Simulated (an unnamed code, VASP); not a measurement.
# AlAs in two plane-wave programs, part 2 of 2

One calculation is typed for both programs; each brings its own data sets and cutoff. How far apart do they land?  The cell comes out of the VASP series on this material, whose earlier steps may have relaxed, scaled or displaced it; both programs get it as it stands.

VASP 6.6.1 and the unnamed code.

So far. Step 3 (unnamed code: single point, PBEsol): The run ends at a pressure of 0.54 GPa. Step 6 (VASP: single point, PBEsol, spin-orbit coupling): The run ends at a pressure of 0.81 GPa.

### Step 7. The unnamed code: single point, PBEsol, spin-orbit coupling

Level of this step: the unnamed code beside VASP: Kohn-Sham DFT, plane waves, PBEsol, spin-orbit coupling (unnamed code).

The same cell, functional, mesh and smearing now go to the unnamed code, which takes its cutoff from its data sets.

The cell comes out of the VASP series on this material, whose earlier steps may have relaxed, scaled or displaced it; both programs get it as it stands.

File input.yaml:

```yaml
crystal:
  lattice:
    - [0.0, 2.8304, 2.8304]
    - [2.8304, 0.0, 2.8304]
    - [2.8304, 2.8304, 0.0]
  atoms:
    - { symbol: Al, position: [0.0, 0.0, 0.0] }
    - { symbol: As, position: [0.25, 0.25, 0.25] }
hamiltonian:
  xc: pbesol
  pseudopotentials: { kind: paw_fr }
magnetization:
  noncollinear: true
  spin_orbit: true
kpoints:
  mp_grid: { grid: [8, 8, 8] }
scf:
  occupations: { method: gaussian, width: 0.02 }
  n_extra_bands: 8
output:
  forces: true
  stress: true
  eigenvalues: true
```

Run with:

```sh
$ dft run input.yaml --threads 2 --pin off --max-ram 4608MiB --backend cpu --events-out ev --progress --plain --runs-dir out
```

Numbers of over 12 decimals in the logs are rounded to 6 here.

Output:

```text
[...]
non-collinear run that drives no moment, with spin-orbit: no starting moment large enough to seed its density (crystal.atoms[].spin), no starting occupations that ask for one, no magnetisation constraint and no magnetic field, so the semilocal B_xc is pinned to zero
Crystal: 2 atoms, lattice volume = 45.350 Å³
[...]
k-point 0: bands = [... 14 lower, 6.3716, 6.3716, 6.3716, 6.3716, 8.2365, 8.2365, 10.5253, 10.5253, ... 4 higher]
  k-point 1: bands = [... 14 lower, 6.0210, 6.0210, 6.2069, 6.2071, 9.0037, 9.0037, 10.8120, 10.8120, ... 4 higher]
  k-point 2: bands = [... 14 lower, 5.7024, 5.7024, 5.8844, 5.8847, 8.8307, 8.8307, 11.1466, 11.1466, ... 4 higher]
  k-point 28: bands = [... 14 lower, 2.9951, 3.1225, 3.4273, 3.4320, 10.5045, 10.5061, 11.8410, 11.9180, ... 4 higher]
[key lines of the parts left out:]
SCF converged after 7 iterations
Magnetization: |M| = 0.0000 μB,  M = (+0.0000, +0.0000, +0.0000) μB
Free energy (F): -5338.563724 eV
Fermi energy:    6.987481 eV
P = ⅓ Tr σ = 0.5357 GPa (5.357 kbar)
```

The job ended after 7.3 s (2 threads of Arm Neoverse N1, shared host; peak memory 0.42 GiB; 14 s of CPU time).

The run ends at a pressure of 0.54 GPa.

### Step 8. Differences

What differs besides the data sets and the points named for the pairs above, as far as they apply: spin-orbit coupling enters by fully relativistic files in the unnamed code and inside the spheres in VASP; the data sets hold 18 valence electrons in the unnamed code (fully relativistic PAW (standard-fr) files) and 8 in VASP. Total energies have different zeros and are not compared.

Both answers:

| quantity | unnamed code | VASP | difference |
| --- | --- | --- | --- |
| pressure (GPa) | 0.54 | 0.81 | -0.27 |
| gap on the k mesh (eV) | 1.232 | 1.222 | +0.010 |

### Step 9. The unnamed code: band structure, PBEsol

The same path points are solved in both programs, so levels can be compared one by one. The cell compared in this pair holds 44.67 Å³, against 45.35 Å³ for the pair before.

The cell comes out of the VASP series on this material, whose earlier steps may have relaxed, scaled or displaced it; both programs get it as it stands.

File input.yaml:

```yaml
crystal:
  lattice:
    - [0.0, 2.816248, 2.816248]
    - [2.816248, 0.0, 2.816248]
    - [2.816248, 2.816248, 0.0]
  atoms:
    - { symbol: Al, position: [0.0, 0.0, 0.0] }
    - { symbol: As, position: [0.25, 0.25, 0.25] }
hamiltonian:
  xc: pbesol
  pseudopotentials: { kind: paw }
kpoints:
  mp_grid: { grid: [8, 8, 8] }
  band_path:
    path:
      - [0.0, 0.0, 0.0]
      - [0.16667, 0.0, 0.16667]
      - [0.33333, 0.0, 0.33333]
      - [0.5, 0.0, 0.5]
      - [0.5, 0.08333, 0.58333]
      - [0.5, 0.18333, 0.68333]
      - [0.5, 0.25, 0.75]
      - [0.45, 0.3, 0.75]
      - [0.40833, 0.34167, 0.75]
      - [0.35, 0.35, 0.7]
      - [0.225, 0.225, 0.45]
      - [0.075, 0.075, 0.15]
      - [0.03333, 0.03333, 0.03333]
      - [0.23333, 0.23333, 0.23333]
      - [0.4, 0.4, 0.4]
      - [0.51667, 0.46667, 0.51667]
      - [0.55833, 0.38333, 0.55833]
      - [0.60833, 0.28333, 0.60833]
      - [0.60833, 0.25, 0.64167]
      - [0.55833, 0.25, 0.69167]
      - [0.51667, 0.25, 0.73333]
      - [0.5, 0.3, 0.7]
      - [0.5, 0.38333, 0.61667]
      - [0.5, 0.48333, 0.51667]
      - [0.475, 0.475, 0.55]
      - [0.425, 0.425, 0.65]
      - [0.38333, 0.38333, 0.73333]
      - [0.59167, 0.18333, 0.59167]
      - [0.55, 0.1, 0.55]
      - [0.5, 0.0, 0.5]
    npoints: 1
scf:
  occupations: { method: gaussian, width: 0.02 }
  n_extra_bands: 7
output:
  forces: true
  stress: true
  eigenvalues: true
```

Output:

```text
[...]
Crystal: 2 atoms, lattice volume = 44.673 Å³
Basis set: ecut = 420 eV, 893 PW (Γ), exchange–correlation on 54×54×54 points (8 copies of the dense FFT grid, shifted against one another)
Bands: 16, of which v1, the nominal top of the filled ones, is band 9 counted from 1 (8 counted from 0)
Symmetry: 24 space group operations
[...]
k-points: 29 of 512 (time reversal used)
[...]
k-point 0: bands = [... 5 lower, -5.5342, 6.4385, 6.4385, 6.4385, 8.5182, 10.7387, 10.7387, 10.7387, ... 3 higher]
  k-point 1: bands = [... 5 lower, -5.3782, 4.9939, 6.2753, 6.2753, 9.2602, 11.0244, 11.0244, 11.1460, ... 3 higher]
  k-point 2: bands = [... 5 lower, -4.9444, 3.0067, 5.9541, 5.9541, 9.0594, 11.3566, 11.3566, 12.9040, ... 3 higher]
  k-point 28: bands = [... 5 lower, -3.4823, 1.3191, 3.1744, 3.5394, 10.6804, 12.1401, 12.1452, 12.4406, ... 3 higher]
[key lines of the parts left out:]
SCF converged after 6 iterations
Free energy (F): -5338.436854 eV
Fermi energy:    7.090877 eV
P = ⅓ Tr σ = 1.6958 GPa (16.958 kbar)
```

Elapsed: 3.2 s, on 2 threads; peak memory 0.3 GiB.

### Step 10. VASP: band structure, PBEsol

The same cell, functional, mesh and smearing now go to VASP, with its own data sets and cutoff.

File INCAR:

```
SYSTEM = AlAs
PREC = Accurate
ENCUT = 400
EDIFF = 1E-06
NELM = 100
ISMEAR = 0
SIGMA = 0.02
LREAL = .FALSE.
ALGO = Normal
GGA = PS
NBANDS = 16
LORBIT = 11
LWAVE = .FALSE.
LCHARG = .FALSE.
KPAR = 4
ISIF = 2
```

File POSCAR:

```
AlAs
1.0
    0.0000000000      2.8162480000      2.8162480000
    2.8162480000      0.0000000000      2.8162480000
    2.8162480000      2.8162480000      0.0000000000
Al As
1 1
Direct
    0.0000000000      0.0000000000      0.0000000000
    0.2500000000      0.2500000000      0.2500000000
```

File KPOINTS:

```
Automatic mesh
0
Gamma
8 8 8
0 0 0
```

File KPOINTS_OPT:

```
Line mode
16
Line-mode
Reciprocal
  0.00000000   0.00000000   0.00000000 GAMMA
  0.50000000   0.00000000   0.50000000 X

  0.50000000   0.00000000   0.50000000 X
  0.50000000   0.25000000   0.75000000 W

  0.50000000   0.25000000   0.75000000 W
  0.37500000   0.37500000   0.75000000 K

  0.37500000   0.37500000   0.75000000 K
  0.00000000   0.00000000   0.00000000 GAMMA

  0.00000000   0.00000000   0.00000000 GAMMA
  0.50000000   0.50000000   0.50000000 L

  0.50000000   0.50000000   0.50000000 L
  0.62500000   0.25000000   0.62500000 U

  0.62500000   0.25000000   0.62500000 U
  0.50000000   0.25000000   0.75000000 W

  0.50000000   0.25000000   0.75000000 W
  0.50000000   0.50000000   0.50000000 L

  0.50000000   0.50000000   0.50000000 L
  0.37500000   0.37500000   0.75000000 K

  0.62500000   0.25000000   0.62500000 U
  0.50000000   0.00000000   0.50000000 X
```

PAW data sets: Al and As (PBE family, release 64).

Run with:

```sh
$ mpirun -np 4 vasp_std
```

Output:

```text
[... set-up lines as in an earlier step ...]
 entering main loop
       N       E                     dE             d eps       ncg     rms          rms(c)
DAV:   1     0.108657992997E+02    0.10866E+02   -0.23742E+03   928   0.296E+02
DAV:   2    -0.955042275270E+01   -0.20416E+02   -0.19568E+02  1264   0.697E+01
DAV:   3    -0.103237433036E+02   -0.77332E+00   -0.77234E+00  1176   0.120E+01
DAV:   4    -0.103291102991E+02   -0.53670E-02   -0.53668E-02  1224   0.118E+00
[...]
DAV:  10    -0.100559616520E+02   -0.32336E-04   -0.35392E-05  1264   0.220E-02    0.184E-02
DAV:  11    -0.100559726857E+02   -0.11034E-04   -0.16905E-05  1112   0.151E-02    0.786E-03
DAV:  12    -0.100559722763E+02    0.40943E-06   -0.81999E-07  1000   0.370E-03
   1 F= -.10055972E+02 E0= -.10055972E+02  d E =-.685731E-28
 Start KPOINTS_OPT (optional k-point list driver)
k-point batch [1-29\160]
       N       E                     dE             ncg
DAV:   1     0.461565807434E+03   -0.50812E+04      928
DAV:   2    -0.127924134163E+03   -0.58949E+03     1240
DAV:   3    -0.150077895855E+03   -0.22154E+02     1280
DAV:   4    -0.150239252308E+03   -0.16136E+00     1184
DAV:   5    -0.150242326812E+03   -0.30745E-02     1288
DAV:   6    -0.150242406148E+03   -0.79336E-04     1184
DAV:   7    -0.150242408238E+03   -0.20899E-05     1160
DAV:   8    -0.150242408346E+03   -0.10763E-06      992
[...]
k-point batch [146-160\160]
       N       E                     dE             ncg
DAV:   1     0.356660379079E+04   -0.37434E+04      480
DAV:   2     0.328191315633E+04   -0.28469E+03      648
DAV:   3     0.327221171163E+04   -0.97014E+01      584
DAV:   4     0.327214272939E+04   -0.68982E-01      624
DAV:   5     0.327214140929E+04   -0.13201E-02      624
DAV:   6     0.327214137592E+04   -0.33378E-04      648
DAV:   7     0.327214137505E+04   -0.86664E-06      552
```

Parts of OUTCAR (step 10):

```text
  Total        0.5540862      0.5540862      0.5540862      0.0000000      0.0000000      0.0000000
  in kB       19.8721677     19.8721677     19.8721677      0.0000000      0.0000000      0.0000000
  external PRESSURE =      19.8721677 kB  Pullay stress =       0.0000000 kB

 POSITION                                       TOTAL-FORCE (eV/Angst)
 -----------------------------------------------------------------------------------
      0.00000      0.00000      0.00000        -0.000000     -0.000000     -0.000000
      1.40812      1.40812      1.40812         0.000000      0.000000      0.000000
 -----------------------------------------------------------------------------------
    total drift:                                0.000000      0.000000      0.000000

  FREE ENERGIE OF THE ION-ELECTRON SYSTEM (eV)
  ---------------------------------------------------
  free  energy   TOTEN  =       -10.0559722763 eV

  energy  without entropy=      -10.0559722763  energy(sigma->0) =      -10.05597228

[... 3 further parts left out ...]
[key lines of the parts left out:]
E-fermi :   4.0796
```

The run ends at a pressure of 1.99 GPa.

### Step 11. Differences

Both answers:

| quantity | unnamed code | VASP | difference |
| --- | --- | --- | --- |
| pressure (GPa) | 1.70 | 1.99 | -0.29 |
| gap over the path points (eV) | 1.305 | 1.292 | +0.013 |

Levels at points of the path, from each program's valence-band top (eV; 3 filled, then empty):

| k (reciprocal lattice) | unnamed code | VASP |
| --- | --- | --- |
| 0.000 0.000 0.000 | 0.00 0.00 0.00 2.08 4.30 4.30 | 0.00 0.00 0.00 2.10 4.29 4.29 |
| 0.167 0.000 0.167 | -2.02 -0.80 -0.80 3.26 3.97 5.65 | -2.02 -0.80 -0.80 3.24 3.98 5.64 |
| 0.333 0.000 0.333 | -4.32 -1.82 -1.82 1.90 2.93 8.22 | -4.33 -1.83 -1.83 1.89 2.92 8.22 |
| 0.500 0.000 0.500 | -5.48 -2.21 -2.21 1.30 2.23 10.38 | -5.50 -2.22 -2.22 1.29 2.22 10.40 |
| 0.500 0.083 0.583 | -5.41 -2.49 -2.42 1.83 2.77 9.15 | -5.42 -2.50 -2.43 1.82 2.76 9.15 |
| 0.500 0.183 0.683 | -5.20 -3.10 -2.81 3.38 4.42 6.74 | -5.21 -3.11 -2.82 3.37 4.41 6.74 |
| 0.500 0.250 0.750 | -5.12 -3.26 -2.90 4.24 5.70 5.71 | -5.13 -3.28 -2.91 4.24 5.70 5.70 |
| 0.450 0.300 0.750 | -5.16 -3.38 -2.53 3.38 5.12 6.44 | -5.17 -3.39 -2.54 3.38 5.12 6.44 |
| 0.408 0.342 0.750 | -5.20 -3.48 -2.02 2.44 4.98 7.43 | -5.21 -3.49 -2.03 2.43 4.97 7.43 |
| 0.350 0.350 0.700 | -5.14 -3.62 -1.68 2.36 5.83 7.67 | -5.16 -3.63 -1.68 2.35 5.82 7.67 |

Among the levels compared (up to four filled and three empty ones at each point), filled levels agree within 14 meV and empty ones within 18 meV.

### Step 12. Looking for the cause

An all-electron run, which needs no data sets, serves as referee.

| run | difference in gap over the path points (eV) |
| --- | --- |
| as above | 0.013 |
| unnamed code's all-electron LAPW method | 0.012 |

The further unnamed-code run took 16 s on 2 threads of Arm Neoverse N1, shared host.

### Step 13. What came out

| Property | Result |
| --- | --- |
| difference in gap on the k mesh (single point, PBEsol) | 0.012 eV |
| difference in gap on the k mesh (single point, PBEsol, spin-orbit coupling) | 0.010 eV |
| difference in gap over the path points (band structure, PBEsol) | 0.013 eV |

The difference in gap over the path points is 0.013 eV (band structure, PBEsol), within the 0.08 eV picked in this series as the mark of a large difference. For single point, PBEsol: no further run halves the difference in gap on the k mesh; only the unnamed code's side was varied. The all-electron run, which needs no data set, lies 0.011 eV from VASP and 9.1e-4 eV from the unnamed code's PAW result, so it sides with the unnamed code. For band structure, PBEsol: no further run halves the difference in gap over the path points; only the unnamed code's side was varied. The all-electron run, which needs no data set, lies 0.012 eV from VASP and 9.0e-4 eV from the unnamed code's PAW result, so it sides with the unnamed code. 4 further runs on this material are not shown. How closely two codes agree says nothing of how well the functional describes the real material.

[Lines on the potential files, build, host, timing and source positions are cut from VASP's logs without a mark.]

[Logs are printed without paths, hosts, clocks, repeated set-up lines and the standing remarks that a program may print on its own settings, such as how far it seeks lower states.]

[Hosts, paths, dates, database ids (printed as entryN), source tags and the programs' standing remarks are cut or masked in the printed files.]
